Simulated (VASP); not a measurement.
# LiF (Fm-3m) in VASP: single point with HSE06

Aim: the single point of LiF with HSE06.

Everything below comes from runs of VASP 6.6.1. Logs are shortened: lines on timing, memory, paths and dates and some standing lists are left out, and cuts for length are marked.

## (1) The cell of the first run

Symmetry: Fm-3m, No. 225, cubic system. The conventional cell has a = 4.028 Å, b = 4.028 Å, c = 4.028 Å, α = 90.00°, β = 90.00°, γ = 90.00°. Within 2.7 Å of Li (site symmetry m-3m) lie 6 F at 2.01 Å. F (site symmetry m-3m) has 6 Li at 2.01 Å within 2.7 Å.

## (2) Single point, HSE06

File POSCAR:

```
LiF
1.0
    0.0000000000      2.0140000000      2.0140000000
    2.0140000000      0.0000000000      2.0140000000
    2.0140000000      2.0140000000      0.0000000000
Li F
1 1
Direct
    0.0000000000      0.0000000000      0.0000000000
    0.5000000000      0.5000000000      0.5000000000
```

File INCAR.step1:

```
PREC = Accurate
ENCUT = 520
EDIFF = 1E-5
ISMEAR = 0
SIGMA = 0.01
LREAL = False
LASPH = True
NELM = 60
ALGO = Normal
ISIF = 2
LWAVE = True
LCHARG = False
NBANDS = 12
GGA = PE
LUSENCCL = False
```

File INCAR.step2:

```
PREC = Accurate
ENCUT = 520
EDIFF = 1E-6
ISMEAR = 0
SIGMA = 0.01
LREAL = False
LASPH = True
NELM = 60
ALGO = Normal
ISIF = 2
LWAVE = False
LCHARG = False
GGA = PE
LHFCALC = True
HFSCREEN = 0.2079
PRECFOCK = Normal
NBANDS = 12
ISTART = 1
LUSENCCL = False
```

File KPOINTS:

```
Automatic mesh
0
Gamma
  6 6 6
```

Potentials or basis: VASP PAW PBE potentials, release 64 (Li_sv, F).

On the command line:

```bash
$ cat potpaw_PBE.64/Li_sv/POTCAR potpaw_PBE.64/F/POTCAR > POTCAR
$ cp INCAR.step1 INCAR
$ mpirun -np 1 vasp_std > vasp.out
$ cp INCAR.step2 INCAR
$ mpirun -np 1 vasp_std > vasp.out
```

OUTCAR:

```text
PREC = Accurate
   ENCUT = 520
   EDIFF = 1E-6
   ISMEAR = 0
   LREAL = False
   LASPH = True
   NELM = 60
   ISIF = 2
   GGA = PE
   LHFCALC = True
   HFSCREEN = 0.2079
   PRECFOCK = Normal
   ISTART = 1

 ion  position               nearest neighbor table
   1  0.000  0.000  0.000-   2 2.01   2 2.01   2 2.01   2 2.01   2 2.01   2 2.01
   2  0.500  0.500  0.500-   1 2.01   1 2.01   1 2.01   1 2.01   1 2.01   1 2.01

  LATTYP: Found a face centered cubic cell.
 ALAT       =     4.0280000000

  Lattice vectors:

 A1 = (   0.0000000000,   2.0140000000,   2.0140000000)
 A2 = (   2.0140000000,   0.0000000000,   2.0140000000)
 A3 = (   2.0140000000,   2.0140000000,   0.0000000000)

Analysis of symmetry for initial positions (statically):
=====================================================================
 Subroutine PRICEL returns:
 Original cell was already a primitive cell.

 Routine SETGRP: Setting up the symmetry group for a
 face centered cubic supercell.

 Subroutine GETGRP returns: Found 48 space group operations
 (whereof 48 operations were pure point group operations)
 out of a pool of 48 trial point group operations.

The static configuration has the point symmetry O_h .

Analysis of symmetry for dynamics (positions and initial velocities):
=====================================================================
 Subroutine PRICEL returns:
 Original cell was already a primitive cell.

 Routine SETGRP: Setting up the symmetry group for a
 face centered cubic supercell.

 Subroutine GETGRP returns: Found 48 space group operations
 (whereof 48 operations were pure point group operations)
 out of a pool of 48 trial point group operations.

The dynamic configuration has the point symmetry O_h .

 Subroutine INISYM returns: Found 48 space group operations
 (whereof 48 operations are pure point group operations),
 and found     1 'primitive' translations

----------------------------------------------------------------------------------------

                                     Primitive cell

  volume of cell :      16.3384

  direct lattice vectors                    reciprocal lattice vectors
     0.000000000  2.014000000  2.014000000    -0.248262165  0.248262165  0.248262165
     2.014000000  0.000000000  2.014000000     0.248262165 -0.248262165  0.248262165
     2.014000000  2.014000000  0.000000000     0.248262165  0.248262165 -0.248262165

  length of vectors
     2.848226115  2.848226115  2.848226115     0.430002683  0.430002683  0.430002683

  position of ions in fractional coordinates (direct lattice)
     0.000000000  0.000000000  0.000000000
     0.500000000  0.500000000  0.500000000

  ion indices of the primitive-cell ions
   primitive index   ion index
                 1           1
                 2           2

----------------------------------------------------------------------------------------

 KPOINTS: Automatic mesh

Automatic generation of k-mesh.
 Grid dimensions read from file:
 generate k-points for:    6    6    6

 Generating k-lattice:

  Cartesian coordinates                     Fractional coordinates (reciprocal lattice)
    -0.041377027  0.041377027  0.041377027     0.166666667  0.000000000  0.000000000
     0.041377027 -0.041377027  0.041377027     0.000000000  0.166666667  0.000000000
     0.041377027  0.041377027 -0.041377027     0.000000000  0.000000000  0.166666667

  Length of vectors
     0.071667114  0.071667114  0.071667114

  Shift w.r.t. Gamma in fractional coordinates (k-lattice)
     0.000000000  0.000000000  0.000000000

 Subroutine IBZKPT returns following result:
 ===========================================

 Found     16 irreducible k-points:

 Following reciprocal coordinates:
            Coordinates               Weight
  0.000000  0.000000  0.000000      1.000000
  0.166667  0.000000  0.000000      8.000000
  0.333333  0.000000  0.000000      8.000000
  0.500000  0.000000  0.000000      4.000000
  0.166667  0.166667  0.000000      6.000000
  0.333333  0.166667  0.000000     24.000000
[... 8 lines left out ...]
 -0.333333  0.333333  0.166667     24.000000
 -0.333333  0.500000  0.166667     12.000000
   k-points           NKPTS =     16   k-points in BZ     NKDIM =    216   number of bands    NBANDS=     12
   number of dos      NEDOS =    301   number of ions     NIONS =      2
   total plane-waves  NPLWV =  13824
   dimension x,y,z NGX =    24 NGY =   24 NGZ =   24
   dimension x,y,z NGXF=    48 NGYF=   48 NGZF=   48
   ions per type =               1   1
   NGX,Y,Z   is equivalent  to a cutoff of  14.01, 14.01, 14.01 a.u.
   NGXF,Y,Z  is equivalent  to a cutoff of  28.02, 28.02, 28.02 a.u.
 SYSTEM =  unknown system
   PREC   = accura    normal or accurate (medium, high low for compatibility)
   ISTART =      1    job   : 0-new  1-cont  2-samecut
   ICHARG =      0    charge: 1-file 2-atom 10-const
   ISPIN  =      1    spin polarized calculation?
   LNONCOLLINEAR =      F non collinear calculations
   LSORBIT =      F    spin-orbit coupling
   LASPH  =      T    aspherical Exc in radial PAW
   ENCUT  =  520.0 eV  38.22 Ry    6.18 a.u.   5.30  5.30  5.30*2*pi/ulx,y,z
   NELM   =     60;   NELMIN=  2; NELMDL=  0     # of ELM steps
   EDIFF  = 0.1E-05   stopping-criterion for ELM
   LREAL  =      F    real-space projection
   EDIFFG = 0.1E-04   stopping-criterion for IOM
   NSW    =      0    number of steps for IOM
   IBRION =     -1    ionic relax: 0-MD 1-quasi-New 2-CG
   NFREE  =      0    steps in history (QN), initial steepest desc. (CG)
   ISIF   =      2    stress and relaxation
   ISYM   =      3    0-nonsym 1-usesym 2-fastsym
   POTIM  = 0.5000    time-step for ionic-motion
   TEBEG  =    0.0;   TEEND  =   0.0 temperature during run
   PSTRESS=    0.0 pullay stress
   NELECT =      10.0000    total number of electrons
   NUPDOWN=      -1.0000    fix difference up-down
   EMIN   =  10.00;   EMAX   =-10.00  energy-range for DOS
   EFERMI =   0.00;   METHOD = LEGACY
   ISMEAR =     0;   SIGMA  =   0.01  broadening in eV -4-tet -1-fermi 0-gaus
   EFERMI_NEDOS =   21; number of points for ismear=-14 and -15
   IALGO  =     38    algorithm
   IMIX   =      1    mixing-type and parameters
     AMIX     =   0.40;   BMIX     =  1.00
     AMIX_MAG =   1.60;   BMIX_MAG =  1.00
  volume/ion in A,a.u.               =       8.17        55.13
  Fermi-wavevector in a.u.,A,eV,Ry     =   1.389970  2.626662 26.286674  1.932016
  Thomas-Fermi vector in A             =   2.513950
   LORBIT       =      0    0 simple, 1 ext, 2 COOP (PROOUT), +10 PAW based schemes
   GGA     = PE    functional components
   LHFCALC =     T    Hartree Fock is set to
   PRECFOCK=normal    Normal, Fast or Accurate (Low or Medium for compatibility)
   ENCUT4O =  -1.0   cutoff for four orbital integrals eV
   NKREDX  =     1    reduce k-point grid by
   NKREDY  =     1    reduce k-point grid by
   NKREDZ  =     1    reduce k-point grid by
   AEXX    =    0.2500 exact exchange contribution
   HFSCREEN=    0.2079 screening length (either q_TF or 0.3 A-1)
   HFSCREENC=   0.2079 screening length for correlation (either q_TF or 0.3 A-1)
   ENCUTFOCK=  -1.0 apply spherical cutoff to Coloumb kernel
   IVDW    =     0    specifies the selected vdW correction
   LEPSILON=     F    determine dielectric tensor
   LRPA    =     F    only Hartree local field effects (RPA)
 non-spin polarized calculation
 Gauss-broadening in eV      SIGMA  =   0.01
  energy-cutoff  :      520.00
  volume of cell :       16.34
 maximum number of plane-waves:       459
 NGX is ok and might be reduce to    24
  NGX = 16; NGY = 16; NGZ = 16

 number of electron       9.9999992 magnetization

 Free energy of the ion-electron system (eV)
  ---------------------------------------------------
  ext. energy  EPLUGINS =         0.00000000
  ---------------------------------------------------
  free energy    TOTEN  =       -11.38734199 eV

  energy without entropy =      -11.38734199  energy(sigma->0) =      -11.38734199

 E-fermi :  -2.6395     XC(G=0):  -8.1655

 val. band max:       -2.7309468131   @ k =   0.0000   0.0000   0.0000
 cond. band min:       8.6548840027   @ k =   0.0000   0.0000   0.0000
 fundamental gap:     11.3858308158
 Fermi energy:        -2.6395368816

 k-point     1 :       0.0000    0.0000    0.0000
  band No.  band energies     occupation
      1     -45.7057      2.00000
      2     -24.3068      2.00000
      3      -2.7309      2.00000
      4      -2.7309      2.00000
      5      -2.7309      2.00000
      6       8.6549      0.00000
      7      23.8705      0.00000
      8      23.8705      0.00000
      9      23.8705      0.00000
     10      24.0969      0.00000
     11      24.0969      0.00000
     12      24.0969      0.00000

 k-point     2 :       0.1667    0.0000    0.0000
  band No.  band energies     occupation
      1     -45.6908      2.00000
      2     -24.1982      2.00000
      3      -3.4836      2.00000
      4      -2.7955      2.00000
      5      -2.7955      2.00000
      6       9.3964      0.00000
      7      19.3043      0.00000
      8      21.5323      0.00000
      9      21.5323      0.00000
     10      25.8362      0.00000
     11      26.0534      0.00000
     12      26.0534      0.00000

 k-point     3 :       0.3333    0.0000    0.0000
  band No.  band energies     occupation
      1     -45.6608      2.00000
      2     -23.9699      2.00000
      3      -4.7959      2.00000
      4      -2.9193      2.00000
      5      -2.9193      2.00000
      6      10.2998      0.00000
      7      16.9119      0.00000
      8      19.4318      0.00000
      9      19.4319      0.00000
     10      28.1360      0.00000
     11      28.9460      0.00000
     12      28.9460      0.00000

 k-point     4 :       0.5000    0.0000    0.0000
  band No.  band energies     occupation
      1     -45.6459      2.00000
      2     -23.8497      2.00000
      3      -5.3891      2.00000
      4      -2.9786      2.00000
      5      -2.9786      2.00000
      6      10.3715      0.00000
      7      16.6639      0.00000
      8      18.6561      0.00000
      9      18.6561      0.00000
     10      30.3283      0.00000
     11      31.1248      0.00000
     12      31.1248      0.00000

 k-point     5 :       0.1667    0.1667    0.0000
  band No.  band energies     occupation
      1     -45.6860      2.00000
      2     -24.1553      2.00000
      3      -3.4470      2.00000
      4      -3.0022      2.00000
      5      -3.0022      2.00000
      6       9.8034      0.00000
      7      20.1382      0.00000
      8      21.0270      0.00000
      9      21.1333      0.00000
     10      21.1333      0.00000
     11      29.3530      0.00000
     12      29.3530      0.00000
[... 108 lines left out ...]
      1     -45.6296      2.00000
      2     -23.5787      2.00000
      3      -5.8533      2.00000
      4      -3.7835      2.00000
      5      -3.7835      2.00000
      6      14.6655      0.00000
      7      16.0297      0.00000
      8      17.2514      0.00000
      9      20.2080      0.00000
     10      20.2080      0.00000
     11      33.5546      0.00000
     12      38.4216      0.00000

 k-point    14 :       0.5000    0.3333    0.1667
  band No.  band energies     occupation
      1     -45.6424      2.00000
      2     -23.7650      2.00000
      3      -4.9321      2.00000
      4      -4.0355      2.00000
      5      -3.2812      2.00000
      6      12.5140      0.00000
      7      15.6310      0.00000
      8      18.6581      0.00000
      9      19.5428      0.00000
     10      24.3378      0.00000
     11      30.7413      0.00000
     12      34.4914      0.00000

 k-point    15 :      -0.3333    0.3333    0.1667
  band No.  band energies     occupation
      1     -45.6330      2.00000
      2     -23.6676      2.00000
      3      -5.0476      2.00000
      4      -4.4610      2.00000
      5      -3.3991      2.00000
      6      13.2442      0.00000
      7      15.1653      0.00000
      8      18.3881      0.00000
      9      19.1202      0.00000
     10      27.0780      0.00000
     11      27.9085      0.00000
     12      35.5657      0.00000

 k-point    16 :      -0.3333    0.5000    0.1667
  band No.  band energies     occupation
      1     -45.6289      2.00000
      2     -23.5983      2.00000
      3      -5.3872      2.00000
      4      -4.3582      2.00000
      5      -3.6331      2.00000
      6      14.6972      0.00000
      7      15.1447      0.00000
      8      17.2468      0.00000
      9      19.4081      0.00000
     10      23.8150      0.00000
     11      31.4796      0.00000
     12      34.0929      0.00000

------------------------ aborting loop because EDIFF is reached ----------------------------------------

  FORCE on cell =-STRESS in cart. coord.  units (eV):
  Direction    XX          YY          ZZ          XY          YZ          ZX
  --------------------------------------------------------------------------------------
  -------------------------------------------------------------------------------------
  Total       -0.1067562     -0.1067562     -0.1067562     -0.0000000     -0.0000000      0.0000000
  in kB      -10.4687619    -10.4687619    -10.4687619     -0.0000000     -0.0000000      0.0000000
  external PRESSURE =     -10.4687619 kB  Pullay stress =       0.0000000 kB

 VOLUME and BASIS-vectors are now :
 -----------------------------------------------------------------------------
  energy-cutoff  :      520.00
  volume of cell :       16.34
      direct lattice vectors                 reciprocal lattice vectors
     0.000000000  2.014000000  2.014000000    -0.248262165  0.248262165  0.248262165
     2.014000000  0.000000000  2.014000000     0.248262165 -0.248262165  0.248262165
     2.014000000  2.014000000  0.000000000     0.248262165  0.248262165 -0.248262165

 POSITION                                       TOTAL-FORCE (eV/Angst)
 -----------------------------------------------------------------------------------
      0.00000      0.00000      0.00000         0.000000     -0.000000      0.000000
      2.01400      2.01400      2.01400         0.000000      0.000000     -0.000000
 -----------------------------------------------------------------------------------
    total drift:                               -0.000000     -0.000000     -0.000000

  FREE ENERGIE OF THE ION-ELECTRON SYSTEM (eV)
  ---------------------------------------------------
  free  energy   TOTEN  =       -11.3873419915 eV

  energy  without entropy=      -11.3873419915  energy(sigma->0) =      -11.38734199
```

It took 29 min on 1 × NVIDIA H100 80GB with 1 thread of AMD EPYC 7R13 (Zen 3), shared host; peak memory 1.2 GiB.

Results:

| Quantity | Value |
| --- | --- |
| Free energy | -11.3873 eV |
| Band gap on the k mesh | 11.39 eV |

Caveat: the k points lie up to 0.45 Å⁻¹ apart; the cutoff is under 1.25 times the usual one of these potentials, so pressure, stress and relaxed cells hold a basis-set (Pulay) error; the PAW data sets were made with another functional, which shifts forces and pressure a little.
